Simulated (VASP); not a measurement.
# Rb3GaBr6 (Fm-3m) in VASP: single point with PBEsol

Aim: the single point of Rb3GaBr6 with PBEsol.

All numbers are computed with VASP 6.6.1; they aren't measurements. Logs are shortened: lines on timing, memory, paths and dates and some standing lists are left out, and cuts for length are marked.

**1. The cell of the first run**

It takes space group Fm-3m (No. 225, cubic). Conventional cell: a = 11.624 Å, b = 11.624 Å, c = 11.624 Å, α = 90.00°, β = 90.00°, γ = 90.00°. Rb (site symmetry -43m) has 12 Br at 4.12 Å and 4 Ga at 5.03 Å and 4 Rb at 5.03 Å within 5.4 Å. Rb (site symmetry m-3m) has 6 Br at 3.24 Å within 4.3 Å. Within 3.4 Å of Ga (site symmetry m-3m) lie 6 Br at 2.57 Å. Within 3.4 Å of Br (site symmetry 4mm) lie 1 Ga at 2.57 Å and 1 Rb at 3.24 Å.

**2. Single point, PBEsol**

INCAR reads:

```
PREC = Accurate
ENCUT = 520
EDIFF = 1E-6
ISMEAR = 0
SIGMA = 0.01
LREAL = False
LASPH = True
NELM = 60
ALGO = Normal
ISIF = 2
LWAVE = False
LCHARG = True
GGA = PS
LELF = True
LVHAR = True
NBANDS = 52
```

KPOINTS reads:

```
regular mesh
0
Gamma
  3 3 3
```

POSCAR reads:

```
Rb3GaBr6
1.0
    0.0000000000      5.8119520000      5.8119520000
    5.8119520000      0.0000000000      5.8119520000
    5.8119520000      5.8119520000      0.0000000000
Rb Ga Br
3 1 6
Direct
    0.7500000000      0.7500000000      0.7500000000
    0.2500000000      0.2500000000      0.2500000000
    0.5000000000      0.5000000000      0.5000000000
    0.0000000000      0.0000000000      0.0000000000
    0.7789940000      0.2210060000      0.2210060000
    0.2210060000      0.2210060000      0.7789940000
    0.2210060000      0.7789940000      0.7789940000
    0.2210060000      0.7789940000      0.2210060000
    0.7789940000      0.2210060000      0.7789940000
    0.7789940000      0.7789940000      0.2210060000
```

Potentials or basis: VASP PAW PBE potentials, release 64 (Rb_sv, Ga_d, Br).

Run with:

```sh
$ cat potpaw_PBE.64/Rb_sv/POTCAR potpaw_PBE.64/Ga_d/POTCAR potpaw_PBE.64/Br/POTCAR > POTCAR
$ mpirun -np 1 vasp_std > vasp.out
```

OUTCAR:

```text
PREC = Accurate
   ENCUT = 520
   EDIFF = 1E-6
   ISMEAR = 0
   LREAL = False
   LASPH = True
   NELM = 60
   ISIF = 2
   GGA = PS

 ion  position               nearest neighbor table
   1  0.750  0.750  0.750-   7 4.12   9 4.12  10 4.12  10 4.12   6 4.12   9 4.12   6 4.12   7 4.12
                             5 4.12   5 4.12   8 4.12   8 4.12   3 5.03   3 5.03   3 5.03   3 5.03
   2  0.250  0.250  0.250-   5 4.12  10 4.12   8 4.12  10 4.12   6 4.12   5 4.12   6 4.12   8 4.12
                             9 4.12   7 4.12   9 4.12   7 4.12   3 5.03   3 5.03   3 5.03   3 5.03
   3  0.500  0.500  0.500-   5 3.24   6 3.24   7 3.24   8 3.24   9 3.24  10 3.24   1 5.03   2 5.03
                             2 5.03   2 5.03   2 5.03   1 5.03   1 5.03   1 5.03
   4  0.000  0.000  0.000-   5 2.57   6 2.57   7 2.57   8 2.57   9 2.57  10 2.57
   5  0.779  0.221  0.221-   4 2.57   3 3.24   2 4.12   2 4.12   1 4.12   1 4.12
   6  0.221  0.221  0.779-   4 2.57   3 3.24   2 4.12   1 4.12   1 4.12   2 4.12
   7  0.221  0.779  0.779-   4 2.57   3 3.24   1 4.12   1 4.12   2 4.12   2 4.12
   8  0.221  0.779  0.221-   4 2.57   3 3.24   2 4.12   2 4.12   1 4.12   1 4.12
   9  0.779  0.221  0.779-   4 2.57   3 3.24   1 4.12   1 4.12   2 4.12   2 4.12
  10  0.779  0.779  0.221-   4 2.57   3 3.24   1 4.12   1 4.12   2 4.12   2 4.12

  LATTYP: Found a face centered cubic cell.
 ALAT       =    11.6239040000

  Lattice vectors:

 A1 = (   0.0000000000,   5.8119520000,   5.8119520000)
 A2 = (   5.8119520000,   0.0000000000,   5.8119520000)
 A3 = (   5.8119520000,   5.8119520000,   0.0000000000)

Analysis of symmetry for initial positions (statically):
=====================================================================
 Subroutine PRICEL returns:
 Original cell was already a primitive cell.

 Routine SETGRP: Setting up the symmetry group for a
 face centered cubic supercell.

 Subroutine GETGRP returns: Found 48 space group operations
 (whereof 48 operations were pure point group operations)
 out of a pool of 48 trial point group operations.

The static configuration has the point symmetry O_h .

Analysis of symmetry for dynamics (positions and initial velocities):
=====================================================================
 Subroutine PRICEL returns:
 Original cell was already a primitive cell.

 Routine SETGRP: Setting up the symmetry group for a
 face centered cubic supercell.

 Subroutine GETGRP returns: Found 48 space group operations
 (whereof 48 operations were pure point group operations)
 out of a pool of 48 trial point group operations.

The dynamic configuration has the point symmetry O_h .

 Subroutine INISYM returns: Found 48 space group operations
 (whereof 48 operations are pure point group operations),
[... 105 lines left out ...]
   EFERMI =   0.00;   METHOD = LEGACY
   ISMEAR =     0;   SIGMA  =   0.01  broadening in eV -4-tet -1-fermi 0-gaus
   EFERMI_NEDOS =   21; number of points for ismear=-14 and -15
   IALGO  =     38    algorithm
   IMIX   =      4    mixing-type and parameters
     AMIX     =   0.40;   BMIX     =  1.00
     AMIX_MAG =   1.60;   BMIX_MAG =  1.00
  volume/ion in A,a.u.               =      39.26       264.97
  Fermi-wavevector in a.u.,A,eV,Ry     =   0.971287  1.835466 12.835706  0.943398
  Thomas-Fermi vector in A             =   2.101491
   LORBIT       =      0    0 simple, 1 ext, 2 COOP (PROOUT), +10 PAW based schemes
   GGA     = PS    functional components
   LHFCALC =     F    Hartree Fock is set to
   AEXX    =    0.0000 exact exchange contribution
   IVDW    =     0    specifies the selected vdW correction
   LEPSILON=     F    determine dielectric tensor
   LRPA    =     F    only Hartree local field effects (RPA)
 non-spin polarized calculation
 Gauss-broadening in eV      SIGMA  =   0.01
  energy-cutoff  :      520.00
  volume of cell :      392.64
 maximum number of plane-waves:     10657
 NGX is ok and might be reduce to    64
   NGX = 31   NGY = 31   NGZ = 31

 number of electron      81.9999989 magnetization

 Free energy of the ion-electron system (eV)
  ---------------------------------------------------
  ext. energy  EPLUGINS =         0.00000000
  ---------------------------------------------------
  free energy    TOTEN  =       -30.56112024 eV

  energy without entropy =      -30.56112024  energy(sigma->0) =      -30.56112024

 E-fermi :  -1.0365     XC(G=0):  -7.3879

 val. band max:       -1.1643128740   @ k =   0.0000   0.0000   0.0000
 cond. band min:       0.9082038821   @ k =   0.0000   0.0000   0.0000
 fundamental gap:      2.0725167562
 Fermi energy:        -1.0364865483

 k-point     1 :       0.0000    0.0000    0.0000
  band No.  band energies     occupation
      1     -26.7472      2.00000
      2     -26.7467      2.00000
      3     -26.1515      2.00000
      4     -15.2621      2.00000
      5     -15.2621      2.00000
      6     -15.0101      2.00000
[... 209 lines left out ...]
     51       5.7346      0.00000
     52       6.0785      0.00000

------------------------ aborting loop because EDIFF is reached ----------------------------------------

  FORCE on cell =-STRESS in cart. coord.  units (eV):
  Direction    XX          YY          ZZ          XY          YZ          ZX
  --------------------------------------------------------------------------------------
  -------------------------------------------------------------------------------------
  Total       -2.7649670     -2.7649670     -2.7649670      0.0000000      0.0000000     -0.0000000
  in kB      -11.2824777    -11.2824777    -11.2824777      0.0000000      0.0000000     -0.0000000
  external PRESSURE =     -11.2824777 kB  Pullay stress =       0.0000000 kB

 VOLUME and BASIS-vectors are now :
 -----------------------------------------------------------------------------
  energy-cutoff  :      520.00
  volume of cell :      392.64
      direct lattice vectors                 reciprocal lattice vectors
     0.000000000  5.811952000  5.811952000    -0.086029616  0.086029616  0.086029616
     5.811952000  0.000000000  5.811952000     0.086029616 -0.086029616  0.086029616
     5.811952000  5.811952000  0.000000000     0.086029616  0.086029616 -0.086029616

 POSITION                                       TOTAL-FORCE (eV/Angst)
 -----------------------------------------------------------------------------------
      8.71793      8.71793      8.71793        -0.000000     -0.000000     -0.000000
      2.90598      2.90598      2.90598         0.000000     -0.000000      0.000000
      5.81195      5.81195      5.81195        -0.000000     -0.000000      0.000000
      0.00000      0.00000      0.00000        -0.000000     -0.000000      0.000000
      2.56895      5.81195      5.81195        -0.172298     -0.000000      0.000000
      5.81195      5.81195      2.56895        -0.000000     -0.000000     -0.172298
      9.05495      5.81195      5.81195         0.172298     -0.000000      0.000000
      5.81195      2.56895      5.81195        -0.000000     -0.172298      0.000000
      5.81195      9.05495      5.81195        -0.000000      0.172298      0.000000
      5.81195      5.81195      9.05495        -0.000000     -0.000000      0.172298
 -----------------------------------------------------------------------------------
    total drift:                                0.000000      0.000000      0.000000

  FREE ENERGIE OF THE ION-ELECTRON SYSTEM (eV)
  ---------------------------------------------------
  free  energy   TOTEN  =       -30.5611202378 eV

  energy  without entropy=      -30.5611202378  energy(sigma->0) =      -30.56112024
```

Wall time 2.9 min (1 thread of AMD EPYC 7R13 (Zen 3), shared host); peak memory 0.56 GiB.

What came out:

```yaml
Free_energy: -30.5611 eV
Pressure: -1.1 GPa
Largest_force: 0.172 eV/Å
Band_gap_on_the_k_mesh: 2.07 eV, direct
```

Forces in eV/Å, atoms in the order of the input:
```
Rb   0.000  0.000  0.000
Rb   0.000  0.000  0.000
Rb   0.000  0.000  0.000
Ga   0.000  0.000  0.000
Br  -0.172  0.000  0.000
Br   0.000  0.000 -0.172
Br   0.172  0.000  0.000
Br   0.000 -0.172  0.000
Br   0.000  0.172  0.000
Br   0.000  0.000  0.172
```

Levels at points of the mesh, in eV from the valence-band top:
```csv
k point,band 37,band 38,band 39,band 40,band 41,band 42,band 43,band 44,band 45,band 46
"(0.00, 0.00, 0.00)",-0.47,-0.47,0.00,0.00,0.00,2.07,4.01,5.31,5.81,5.81
```

Caveat: the PAW data sets were made with another functional, which shifts forces and pressure a little. As with any semilocal functional, this PBEsol gap is likely too small.
